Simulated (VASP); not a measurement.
# SnPt in VASP: single point with r2SCAN

Aim: the single point of SnPt with r2SCAN.

All numbers are computed with VASP 6.6.1; they aren't measurements. Logs are shortened: lines on timing, memory, paths and dates and some standing lists are left out, and cuts for length are marked.

## Step 1: The cell of the first run

The typed cell holds 4 atoms: a = 4.173 Å, b = 4.173 Å, c = 5.536 Å, α = 90.00°, β = 90.00°, γ = 60.00°.

## Step 2: Single point, r2SCAN

POSCAR

```
SnPt
1.0
    2.0864440000      3.6138250000      0.0000000000
   -2.0864440000      3.6138250000      0.0000000000
    0.0000000000      0.0000000000      5.5360870000
Pt Sn
2 2
Direct
    0.0000000000      0.0000000000      0.0000000000
    0.0000000000      0.0000000000      0.5000000000
    0.3333000000      0.3334000000      0.2500000000
    0.6666000000      0.6667000000      0.7500000000
```

INCAR.step1

```
PREC     = Accurate       # precision mode
ENCUT    = 520            # plane-wave cutoff, eV
ISMEAR   = -1             # smearing method
SIGMA    = 0.1            # smearing width, eV
LREAL    = F              # projectors in reciprocal space
LASPH    = T              # aspherical terms in the spheres
NELM     = 60             # most SCF steps
NBANDS   = 32             # bands
GGA      = PE             # functional
ALGO     = Normal         # electronic algorithm
EDIFF    = 1E-4           # SCF threshold, eV
LWAVE    = T              # write WAVECAR
LCHARG   = F              # write CHGCAR
```

INCAR.step2

```
PREC     = Accurate       # precision mode
ENCUT    = 520            # plane-wave cutoff, eV
EDIFF    = 1E-7           # SCF threshold, eV
ISMEAR   = -1             # smearing method
SIGMA    = 0.1            # smearing width, eV
LREAL    = F              # projectors in reciprocal space
LASPH    = T              # aspherical terms in the spheres
NELM     = 60             # most SCF steps
ALGO     = Normal         # electronic algorithm
ISIF     = 2              # what is computed and relaxed
LWAVE    = F              # write WAVECAR
LCHARG   = T              # write CHGCAR
METAGGA  = R2SCAN         # meta-GGA
LMIXTAU  = T            
LELF     = T              # ELF
LVHAR    = T            
NBANDS   = 32             # bands
ISTART   = 1
```

KPOINTS

```
regular mesh
0
Gamma
  9 9 6
```

Potentials or basis: VASP PAW PBE potentials, release 64 (Pt, Sn_d).

Run with:

```
$ cat potpaw_PBE.64/Pt/POTCAR potpaw_PBE.64/Sn_d/POTCAR > POTCAR
$ cp INCAR.step1 INCAR
$ mpirun -np 1 vasp_std > vasp.out
$ cp INCAR.step2 INCAR
$ mpirun -np 1 vasp_std > vasp.out
```

OUTCAR:

```text
PREC = Accurate
   ENCUT = 520
   EDIFF = 1E-7
   ISMEAR = -1
   LREAL = F
   LASPH = T
   NELM = 60
   ISIF = 2
   METAGGA = R2SCAN
   ISTART = 1

 ion  position               nearest neighbor table
   1  0.000  0.000  0.000-   2 2.77   2 2.77   4 2.78   3 2.78   3 2.78   4 2.78   4 2.78   3 2.78

   2  0.000  0.000  0.500-   1 2.77   1 2.77   4 2.78   3 2.78   3 2.78   4 2.78   4 2.78   3 2.78

   3  0.333  0.333  0.250-   1 2.78   2 2.78   1 2.78   2 2.78   1 2.78   2 2.78   4 3.67   4 3.67
                             4 3.67   4 3.67   4 3.67   4 3.67
   4  0.667  0.667  0.750-   1 2.78   2 2.78   1 2.78   2 2.78   1 2.78   2 2.78   3 3.67   3 3.67
                             3 3.67   3 3.67   3 3.67   3 3.67

  LATTYP: Found a hexagonal cell.
 ALAT       =     4.1728862548
 C/A-ratio  =     1.3266805424

  Lattice vectors:

 A1 = (   2.0864440000,  -3.6138250000,   0.0000000000)
 A2 = (   2.0864440000,   3.6138250000,   0.0000000000)
 A3 = (   0.0000000000,   0.0000000000,   5.5360870000)

Analysis of symmetry for initial positions (statically):
=====================================================================
 Subroutine PRICEL returns:
 Original cell was already a primitive cell.

 Routine SETGRP: Setting up the symmetry group for a
 hexagonal supercell.

 Subroutine GETGRP returns: Found  4 space group operations
 (whereof  2 operations were pure point group operations)
 out of a pool of 24 trial point group operations.

The static configuration has the point symmetry C_2 .
 The point group associated with its full space group is C_2v.

Analysis of symmetry for dynamics (positions and initial velocities):
=====================================================================
 Subroutine PRICEL returns:
 Original cell was already a primitive cell.

 Routine SETGRP: Setting up the symmetry group for a
 hexagonal supercell.

 Subroutine GETGRP returns: Found  4 space group operations
 (whereof  2 operations were pure point group operations)
 out of a pool of 24 trial point group operations.

The dynamic configuration has the point symmetry C_2 .
 The point group associated with its full space group is C_2v.

 Subroutine INISYM returns: Found  4 space group operations
 (whereof  2 operations are pure point group operations),
 and found     1 'primitive' translations

----------------------------------------------------------------------------------------

                                     Primitive cell

  volume of cell :      83.4847

  direct lattice vectors                    reciprocal lattice vectors
     2.086444000  3.613825000  0.000000000     0.239642185  0.138357557  0.000000000
    -2.086444000  3.613825000  0.000000000    -0.239642185  0.138357557  0.000000000
     0.000000000  0.000000000  5.536087000     0.000000000  0.000000000  0.180632999

  length of vectors
     4.172886255  4.172886255  5.536087000     0.276714999  0.276714999  0.180632999

  position of ions in fractional coordinates (direct lattice)
     0.000000000  0.000000000  0.000000000
     0.000000000  0.000000000  0.500000000
     0.333300000  0.333400000  0.250000000
     0.666600000  0.666700000  0.750000000

  ion indices of the primitive-cell ions
   primitive index   ion index
                 1           1
                 2           2
                 3           3
                 4           4

----------------------------------------------------------------------------------------

 KPOINTS: regular mesh

Automatic generation of k-mesh.
 Grid dimensions read from file:
 generate k-points for:    9    9    6

 Generating k-lattice:

  Cartesian coordinates                     Fractional coordinates (reciprocal lattice)
     0.026626909  0.015373062  0.000000000     0.111111111  0.000000000  0.000000000
    -0.026626909  0.015373062  0.000000000     0.000000000  0.111111111  0.000000000
     0.000000000  0.000000000  0.030105500     0.000000000  0.000000000  0.166666667

  Length of vectors
     0.030746111  0.030746111  0.030105500

  Shift w.r.t. Gamma in fractional coordinates (k-lattice)
     0.000000000  0.000000000  0.000000000

 Subroutine IBZKPT returns following result:
 ===========================================

 Found    100 irreducible k-points:

 Following reciprocal coordinates:
            Coordinates               Weight
  0.000000  0.000000  0.000000      1.000000
  0.111111  0.000000  0.000000      4.000000
  0.111111  0.111111  0.000000      2.000000
  0.222222  0.000000  0.000000      4.000000
  0.222222  0.222222  0.000000      2.000000
  0.333333  0.000000  0.000000      4.000000
[... 16 lines left out ...]
  0.333333 -0.444444  0.000000      4.000000
 -0.222222  0.333333  0.000000      4.000000
 [... further k-points ...]
   k-points           NKPTS =    100   k-points in BZ     NKDIM =    100   number of bands    NBANDS=     32
   number of dos      NEDOS =    301   number of ions     NIONS =      4
   total plane-waves  NPLWV =  43008
   dimension x,y,z NGX =    32 NGY =   32 NGZ =   42
   dimension x,y,z NGXF=    64 NGYF=   64 NGZF=   84
   ions per type =               2   2
   NGX,Y,Z   is equivalent  to a cutoff of  12.75, 12.75, 12.61 a.u.
   NGXF,Y,Z  is equivalent  to a cutoff of  25.50, 25.50, 25.22 a.u.
 SYSTEM =  unknown system
   PREC   = accura    normal or accurate (medium, high low for compatibility)
   ISTART =      1    job   : 0-new  1-cont  2-samecut
   ICHARG =      0    charge: 1-file 2-atom 10-const
   ISPIN  =      1    spin polarized calculation?
   LNONCOLLINEAR =      F non collinear calculations
   LSORBIT =      F    spin-orbit coupling
   LASPH  =      T    aspherical Exc in radial PAW
   ENCUT  =  520.0 eV  38.22 Ry    6.18 a.u.   7.76  7.76 10.29*2*pi/ulx,y,z
   NELM   =     60;   NELMIN=  2; NELMDL=  0     # of ELM steps
   EDIFF  = 0.1E-06   stopping-criterion for ELM
   LREAL  =      F    real-space projection
   EDIFFG = 0.1E-05   stopping-criterion for IOM
   NSW    =      0    number of steps for IOM
   IBRION =     -1    ionic relax: 0-MD 1-quasi-New 2-CG
   NFREE  =      0    steps in history (QN), initial steepest desc. (CG)
   ISIF   =      2    stress and relaxation
   ISYM   =      2    0-nonsym 1-usesym 2-fastsym
   POTIM  = 0.5000    time-step for ionic-motion
   TEBEG  =    0.0;   TEEND  =   0.0 temperature during run
   PSTRESS=    0.0 pullay stress
   NELECT =      48.0000    total number of electrons
   NUPDOWN=      -1.0000    fix difference up-down
   EMIN   =  10.00;   EMAX   =-10.00  energy-range for DOS
   EFERMI =   0.00;   METHOD = LEGACY
   ISMEAR =    -1;   SIGMA  =   0.10  broadening in eV -4-tet -1-fermi 0-gaus
   EFERMI_NEDOS =   21; number of points for ismear=-14 and -15
   IALGO  =     38    algorithm
   IMIX   =      4    mixing-type and parameters
     AMIX     =   0.40;   BMIX     =  1.00
     AMIX_MAG =   1.60;   BMIX_MAG =  1.00
  volume/ion in A,a.u.               =      20.87       140.85
  Fermi-wavevector in a.u.,A,eV,Ry     =   1.361297  2.572479 25.213370  1.853130
  Thomas-Fermi vector in A             =   2.487886
   LORBIT       =      0    0 simple, 1 ext, 2 COOP (PROOUT), +10 PAW based schemes
   METAGGA = R2SCAN    functional components
   LHFCALC =     F    Hartree Fock is set to
   AEXX    =    0.0000 exact exchange contribution
   IVDW    =     0    specifies the selected vdW correction
   LEPSILON=     F    determine dielectric tensor
   LRPA    =     F    only Hartree local field effects (RPA)
 non-spin polarized calculation
  energy-cutoff  :      520.00
  volume of cell :       83.48
 maximum number of plane-waves:      2276
   NGX = 15   NGY = 15   NGZ = 21

 number of electron      47.9999999 magnetization

 Free energy of the ion-electron system (eV)
  ---------------------------------------------------
  ext. energy  EPLUGINS =         0.00000000
  ---------------------------------------------------
  free energy    TOTEN  =      -154.93014767 eV

  energy without entropy =     -154.88649088  energy(sigma->0) =     -154.90831927

 E-fermi :   9.0790     XC(G=0): -12.4246

 val. band max:        9.0744350275   @ k =  -0.1111   0.3333   0.3333
 cond. band min:       9.0873067545   @ k =   0.3333   0.0000   0.1667
 fundamental gap:      0.0128717270
 Fermi energy:         9.0789577726

 k-point     1 :       0.0000    0.0000    0.0000
  band No.  band energies     occupation
      1     -13.1473      2.00000
      2     -13.1472      2.00000
      3     -13.0915      2.00000
      4     -13.0878      2.00000
      5     -13.0877      2.00000
      6     -13.0769      2.00000
[... 24 lines left out ...]
     31      16.1000      0.00000
     32      16.1010      0.00000

 k-point     2 :       0.1111    0.0000    0.0000
  band No.  band energies     occupation
      1     -13.1464      2.00000
      2     -13.1432      2.00000
      3     -13.0967      2.00000
      4     -13.0846      2.00000
      5     -13.0841      2.00000
      6     -13.0788      2.00000
[... 24 lines left out ...]
     31      16.7076      0.00000
     32      16.7494      0.00000

 k-point     3 :       0.1111    0.1111    0.0000
  band No.  band energies     occupation
      1     -13.1463      2.00000
      2     -13.1433      2.00000
      3     -13.0967      2.00000
      4     -13.0845      2.00000
      5     -13.0841      2.00000
      6     -13.0788      2.00000
[... 24 lines left out ...]
     31      16.7080      0.00000
     32      16.7490      0.00000

 k-point     4 :       0.2222    0.0000    0.0000
  band No.  band energies     occupation
      1     -13.1440      2.00000
      2     -13.1356      2.00000
      3     -13.1025      2.00000
      4     -13.0886      2.00000
      5     -13.0800      2.00000
      6     -13.0764      2.00000
[... 24 lines left out ...]
     31      16.3817      0.00000
     32      16.7176      0.00000

 k-point     5 :       0.2222    0.2222    0.0000
  band No.  band energies     occupation
      1     -13.1440      2.00000
      2     -13.1356      2.00000
      3     -13.1026      2.00000
      4     -13.0886      2.00000
      5     -13.0799      2.00000
      6     -13.0764      2.00000
[... 584 lines left out ...]
     31      16.7902      0.00000
     32      18.1538      0.00000

 k-point    22 :      -0.4444    0.2222    0.0000
  band No.  band energies     occupation
      1     -13.1635      2.00000
      2     -13.1146      2.00000
      3     -13.1020      2.00000
      4     -13.0977      2.00000
      5     -13.0873      2.00000
      6     -13.0744      2.00000
[... 24 lines left out ...]
     31      18.1999      0.00000
     32      18.9277      0.00000

 k-point    23 :       0.3333   -0.4444    0.0000
  band No.  band energies     occupation
      1     -13.1635      2.00000
      2     -13.1146      2.00000
      3     -13.1021      2.00000
      4     -13.0977      2.00000
      5     -13.0872      2.00000
      6     -13.0744      2.00000
[... 24 lines left out ...]
     31      18.2000      0.00000
     32      18.9277      0.00000

 k-point    24 :      -0.2222    0.3333    0.0000
  band No.  band energies     occupation
      1     -13.1635      2.00000
      2     -13.1146      2.00000
      3     -13.1020      2.00000
      4     -13.0977      2.00000
      5     -13.0872      2.00000
      6     -13.0744      2.00000
[... 24 lines left out ...]
     31      18.2002      0.00000
     32      18.9272      0.00000

 [... further k-points ...]

------------------------ aborting loop because EDIFF is reached ----------------------------------------

  FORCE on cell =-STRESS in cart. coord.  units (eV):
  Direction    XX          YY          ZZ          XY          YZ          ZX
  --------------------------------------------------------------------------------------
  -------------------------------------------------------------------------------------
  Total       -1.6297715     -1.6335023     -2.2576007      0.0000000      0.0000000      0.0000000
  in kB      -31.2773930    -31.3489918    -43.3262364      0.0000000      0.0000000      0.0000000
  external PRESSURE =     -35.3175404 kB  Pullay stress =       0.0000000 kB

 VOLUME and BASIS-vectors are now :
 -----------------------------------------------------------------------------
  energy-cutoff  :      520.00
  volume of cell :       83.48
      direct lattice vectors                 reciprocal lattice vectors
     2.086444000  3.613825000  0.000000000     0.239642185  0.138357557  0.000000000
    -2.086444000  3.613825000  0.000000000    -0.239642185  0.138357557  0.000000000
     0.000000000  0.000000000  5.536087000     0.000000000  0.000000000  0.180632999

 POSITION                                       TOTAL-FORCE (eV/Angst)
 -----------------------------------------------------------------------------------
      0.00000      0.00000      0.00000        -0.001294      0.000000      0.000000
      0.00000      0.00000      2.76804        -0.001294      0.000000      0.000000
     -0.00021      2.40934      1.38402         0.001294     -0.000938     -0.000000
     -0.00021      4.81831      4.15207         0.001294      0.000938      0.000000
 -----------------------------------------------------------------------------------
    total drift:                               -0.000029     -0.000000      0.000000

  FREE ENERGIE OF THE ION-ELECTRON SYSTEM (eV)
  ---------------------------------------------------
  free  energy   TOTEN  =      -154.9301476656 eV

  energy  without entropy=     -154.8864908836  energy(sigma->0) =     -154.90831927
```

Run time: 9.1 min. Hardware: 1 thread of Intel Xeon Platinum 8488C (Sapphire Rapids), shared host; peak memory 0.35 GiB.

What came out:

| Quantity | Value |
| --- | --- |
| Free energy | -154.9301 eV |
| Pressure | -3.5 GPa |
| Band gap on the k mesh | zero (bands 24 and 25 overlap by 3.77 eV) |

Levels at points of the mesh, in eV from the Fermi level:
```csv
k point,band 20,band 21,band 22,band 23,band 24,band 25,band 26,band 27,band 28,band 29
"(0.00, 0.00, 0.00)",-3.25,-1.98,-1.98,1.19,1.81,1.81,4.17,4.97,5.37,5.37
"(0.00, 0.00, 0.50)",-3.39,-3.39,-3.39,1.07,1.07,4.12,4.12,4.12,4.12,6.77
```

Caveat: the cell stands under tension; the PAW data sets were made with another functional, which shifts forces and pressure a little; spin-orbit coupling is left out, which moves the levels of the heavy elements.
